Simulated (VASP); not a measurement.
# PrAlH6 (R-3m) in VASP: single point with PBEsol

Aim: the single point of PrAlH6 with PBEsol.

Everything below comes from runs of VASP 6.6.1. Logs are shortened: lines on timing, memory, paths and dates and some standing lists are left out, and cuts for length are marked.

## (1) The cell of the first run

The structure is trigonal, space group R-3m (No. 166). Conventional cell: a = 6.466 Å, b = 6.466 Å, c = 6.229 Å, α = 90.00°, β = 90.00°, γ = 120.00°. Pr (site symmetry -3m) has 12 H at 2.41 to 2.42 Å and 2 Al at 3.11 Å within 3.2 Å. Within 2.3 Å of Al (site symmetry -3m) lie 6 H at 1.72 Å. H (site symmetry m) has 1 Al at 1.72 Å and 3 H at 2.25 to 2.30 Å within 2.3 Å.

## (2) Single point, PBEsol, collinear spin, ferromagnetic start

INCAR reads:

```
PREC = Accurate
ENCUT = 600
EDIFF = 1E-6
ISMEAR = 0
SIGMA = 0.05
LREAL = False
LASPH = True
NELM = 200
ALGO = Normal
ISIF = 2
LWAVE = False
LCHARG = False
ISPIN = 2
MAGMOM = 2 0 0 0 0 0 0 0
LORBIT = 11
LMAXMIX = 6
GGA = PS
NBANDS = 25
GGA_COMPAT = False
```

KPOINTS reads:

```
Automatic mesh
0
Gamma
  4 4 4
```

POSCAR reads:

```
PrAlH6
1.0
    3.2329310000      1.8665340000      2.0763810000
   -3.2329310000      1.8665340000      2.0763810000
    0.0000000000     -3.7330680000      2.0763810000
Pr Al H
1 1 6
Direct
    0.5000000000      0.5000000000      0.5000000000
    0.0000000000      0.0000000000      0.0000000000
    0.9384670000      0.2935660000      0.2935660000
    0.2935660000      0.9384670000      0.2935660000
    0.2935660000      0.2935660000      0.9384670000
    0.0615330000      0.7064340000      0.7064340000
    0.7064340000      0.0615330000      0.7064340000
    0.7064340000      0.7064340000      0.0615330000
```

Potentials or basis: VASP PAW PBE potentials, release 64 (Pr, Al, H).

Started as:

```sh
$ cat potpaw_PBE.64/Pr/POTCAR potpaw_PBE.64/Al/POTCAR potpaw_PBE.64/H/POTCAR > POTCAR
$ mpirun -np 1 vasp_std > vasp.out
```

OUTCAR:

```text
PREC = Accurate
   ENCUT = 600
   EDIFF = 1E-6
   ISMEAR = 0
   LREAL = False
   LASPH = True
   NELM = 200
   ISIF = 2
   ISPIN = 2
   LORBIT = 11
   GGA = PS

 ion  position               nearest neighbor table
   1  0.500  0.500  0.500-   2 3.11   2 3.11
   2  0.000  0.000  0.000-   3 1.72   4 1.72   6 1.72   7 1.72   5 1.72   8 1.72   1 3.11   1 3.11

   3  0.938  0.294  0.294-   2 1.72
   4  0.294  0.938  0.294-   2 1.72
   5  0.294  0.294  0.938-   2 1.72
   6  0.062  0.706  0.706-   2 1.72
   7  0.706  0.062  0.706-   2 1.72
   8  0.706  0.706  0.062-   2 1.72

  LATTYP: Found a trigonal (rhomboedric) cell.
 ALAT       =     4.2716683019
 COS(alpha) =    -0.1455863304

  Lattice vectors:

 A1 = (   3.2329310000,   1.8665340000,   2.0763810000)
 A2 = (  -3.2329310000,   1.8665340000,   2.0763810000)
 A3 = (   0.0000000000,  -3.7330680000,   2.0763810000)

Analysis of symmetry for initial positions (statically):
=====================================================================
 Subroutine PRICEL returns:
 Original cell was already a primitive cell.

 Routine SETGRP: Setting up the symmetry group for a
 trigonal (rhombohedral) supercell.

 Subroutine GETGRP returns: Found 12 space group operations
 (whereof 12 operations were pure point group operations)
 out of a pool of 12 trial point group operations.

The static configuration has the point symmetry D_3d.

Analysis of symmetry for dynamics (positions and initial velocities):
=====================================================================
 Subroutine PRICEL returns:
 Original cell was already a primitive cell.

 Routine SETGRP: Setting up the symmetry group for a
 trigonal (rhombohedral) supercell.

 Subroutine GETGRP returns: Found 12 space group operations
 (whereof 12 operations were pure point group operations)
 out of a pool of 12 trial point group operations.

The dynamic configuration has the point symmetry D_3d.

Analysis of structural, dynamic, and magnetic symmetry:
=====================================================================
 Subroutine PRICEL returns:
 Original cell was already a primitive cell.

 Routine SETGRP: Setting up the symmetry group for a
 trigonal (rhombohedral) supercell.

[... 148 lines left out ...]
  ---------------------------------------------------
  ext. energy  EPLUGINS =         0.00000000
  ---------------------------------------------------
  free energy    TOTEN  =       -32.33003517 eV

  energy without entropy =      -32.32568377  energy(sigma->0) =      -32.32785947

 E-fermi :   3.8351     XC(G=0):  -9.8029

 val. band max:        3.8179952437   @ k =   0.5000   0.5000   0.5000
 cond. band min:       3.8689654742   @ k =   0.2500   0.2500   0.2500
 fundamental gap:      0.0509702306
 Fermi energy:         3.8351435275

 spin component 1

 k-point     1 :       0.0000    0.0000    0.0000
  band No.  band energies     occupation
      1     -31.9854      1.00000
      2     -14.0714      1.00000
      3     -13.8328      1.00000
      4     -13.8328      1.00000
      5      -5.2942      1.00000
      6       0.4311      1.00000
[... 327 lines left out ...]
     22       9.4916      0.00000
     23       9.4916      0.00000
 Fermi energy:         3.8351435275

 spin component 2

 k-point     1 :       0.0000    0.0000    0.0000
  band No.  band energies     occupation
      1     -31.0707      1.00000
      2     -13.4439      1.00000
      3     -13.1286      1.00000
      4     -13.1286      1.00000
      5      -5.2775      1.00000
      6       0.4808      1.00000
[... 327 lines left out ...]
     22       9.7220      0.00000
     23       9.7220      0.00000
 [bands above 23 left out]

------------------------ aborting loop because EDIFF is reached ----------------------------------------

  FORCE on cell =-STRESS in cart. coord.  units (eV):
  Direction    XX          YY          ZZ          XY          YZ          ZX
  --------------------------------------------------------------------------------------
  -------------------------------------------------------------------------------------
  Total       -1.5201309     -1.5201316     -1.9569251      0.0000000      0.0000000      0.0000000
  in kB      -32.3967123    -32.3967268    -41.7055779      0.0000000      0.0000000      0.0000000
  external PRESSURE =     -35.4996723 kB  Pullay stress =       0.0000000 kB

 VOLUME and BASIS-vectors are now :
 -----------------------------------------------------------------------------
  energy-cutoff  :      600.00
  volume of cell :       75.18
      direct lattice vectors                 reciprocal lattice vectors
     3.232931000  1.866534000  2.076381000     0.154658420  0.089292060  0.160535727
    -3.232931000  1.866534000  2.076381000    -0.154658420  0.089292060  0.160535727
     0.000000000 -3.733068000  2.076381000     0.000000000 -0.178584121  0.160535727

 POSITION                                       TOTAL-FORCE (eV/Angst)
 -----------------------------------------------------------------------------------
      0.00000      0.00000      3.11457         0.000000     -0.000000     -0.000000
      0.00000      0.00000      0.00000        -0.000000     -0.000000     -0.000000
      2.08492      1.20373      3.16772        -0.187471     -0.108237      0.279415
     -2.08492      1.20373      3.16772         0.187471     -0.108237      0.279415
      0.00000     -2.40746      3.16772         0.000000      0.216473      0.279415
     -2.08492     -1.20373      3.06142         0.187471      0.108237     -0.279415
      2.08492     -1.20373      3.06142        -0.187471      0.108237     -0.279415
      0.00000      2.40746      3.06142         0.000000     -0.216473     -0.279415
 -----------------------------------------------------------------------------------
    total drift:                               -0.000000     -0.000000      0.000000

  FREE ENERGIE OF THE ION-ELECTRON SYSTEM (eV)
  ---------------------------------------------------
  free  energy   TOTEN  =       -32.3300351705 eV

  energy  without entropy=      -32.3256837722  energy(sigma->0) =      -32.32785947

 total charge

# of ion       s       p       d       f       tot
--------------------------------------------------
    1        1.940   5.348   0.440   2.130   9.859
    2        0.360   0.423   0.000   0.000   0.784
    3        0.551   0.006   0.000   0.000   0.557
    4        0.551   0.006   0.000   0.000   0.557
    5        0.551   0.006   0.000   0.000   0.557
    6        0.551   0.006   0.000   0.000   0.557
    7        0.551   0.006   0.000   0.000   0.557
    8        0.551   0.006   0.000   0.000   0.557
--------------------------------------------------
tot          5.606   5.806   0.440   2.130  13.983

 magnetization (x)

# of ion       s       p       d       f       tot
--------------------------------------------------
    1       -0.014  -0.035   0.019   1.927   1.896
    2       -0.001  -0.004   0.000   0.000  -0.005
    3       -0.007   0.000   0.000   0.000  -0.007
    4       -0.007   0.000   0.000   0.000  -0.007
    5       -0.007   0.000   0.000   0.000  -0.007
    6       -0.007   0.000   0.000   0.000  -0.007
    7       -0.007   0.000   0.000   0.000  -0.007
    8       -0.007   0.000   0.000   0.000  -0.007
--------------------------------------------------
tot         -0.058  -0.038   0.019   1.927   1.849
```

OSZICAR:

```text
N       E                     dE             d eps       ncg     rms          rms(c)
DAV:   1     0.142085708225E+03    0.14209E+03   -0.89788E+03  1588   0.148E+03
DAV:   2    -0.138421934103E+02   -0.15593E+03   -0.13747E+03  1993   0.251E+02
[... 20 lines left out ...]
DAV:  23    -0.323300578908E+02    0.37659E-04   -0.14854E-04  2112   0.137E-01    0.304E-01
DAV:  24    -0.323300460095E+02    0.11881E-04   -0.82737E-05  1772   0.120E-01    0.596E-02
DAV:  25    -0.323300460545E+02   -0.45049E-07   -0.15618E-05  2237   0.350E-02    0.488E-02
DAV:  26    -0.323300389967E+02    0.70578E-05   -0.77390E-06  1932   0.347E-02    0.296E-02
DAV:  27    -0.323300345328E+02    0.44639E-05   -0.21443E-05  1953   0.594E-02    0.267E-02
DAV:  28    -0.323300351705E+02   -0.63769E-06   -0.25410E-06  1396   0.158E-02
   1 F= -.32330035E+02 E0= -.32327859E+02  d E =-.435140E-02  mag=     1.9999
```

Run time: 1.9 min. Hardware: 1 thread of Intel Xeon 8481C, shared host; peak memory 0.27 GiB.

Results:

| Item | Value |
| --- | --- |
| Free energy | -32.3300 eV |
| Pressure | -3.5 GPa |
| Largest force | 0.353 eV/Å |
| Band gap on the k mesh | 0.05 eV (least direct gap 0.10 eV) |
| Net moment | 2.00 μB per cell |
| Site moments | Pr +1.90; Al -0.01; H -0.01 μB |
| Valence electrons inside the program's atomic spheres | Pr 9.86; Al 0.78; H 0.56 |

Forces in eV/Å, atoms in the order of the input:
```
Pr   0.000  0.000  0.000
Al   0.000  0.000  0.000
H   -0.187 -0.108  0.279
H    0.187 -0.108  0.279
H    0.000  0.216  0.279
H    0.187  0.108 -0.279
H   -0.187  0.108 -0.279
H    0.000 -0.216 -0.279
```

Levels at points of the mesh, in eV from the valence-band top:
Spin up:
| k point | band 8 | band 9 | band 10 | band 11 | band 12 | band 13 | band 14 | band 15 | band 16 | band 17 |
| --- | --- | --- | --- | --- | --- | --- | --- | --- | --- | --- |
| (0.00, 0.00, 0.00) | -2.92 | -2.92 | -2.90 | -0.11 | -0.09 | 0.16 | 0.16 | 0.70 | 0.70 | 0.77 |
| (0.50, 0.00, 0.00) | -3.83 | -1.59 | -1.32 | -0.19 | -0.11 | 0.12 | 0.14 | 0.47 | 1.11 | 1.11 |
| (0.50, 0.50, 0.00) | -4.14 | -2.46 | -1.72 | -0.24 | -0.07 | 0.06 | 0.16 | 0.41 | 0.51 | 0.94 |
| (0.50, 0.50, 0.50) | -4.49 | -2.81 | -2.81 | -0.23 | 0.00 | 0.17 | 0.17 | 0.40 | 0.40 | 0.63 |
Spin down:
```
           k point  band 8  band 9  band 10  band 11  band 12  band 13
(0.00, 0.00, 0.00)   -2.91   -2.91    -2.86     1.28     1.28     1.35
(0.50, 0.00, 0.00)   -3.81   -1.49    -1.18     1.22     1.23     1.36
(0.50, 0.50, 0.00)   -4.09   -2.43    -1.70     1.12     1.29     1.31
(0.50, 0.50, 0.50)   -4.48   -2.73    -2.73     1.28     1.28     1.33
```

Caveat: the magnetic or orbital state may not be the lowest; the cell stands under tension; the PAW data sets were made with another functional, which shifts forces and pressure a little; spin-orbit coupling is left out, which moves the levels of the heavy elements; semilocal functionals describe open f shells poorly, which spoils levels, moments and volumes. The state reached can hang on the start; a lower one may exist.
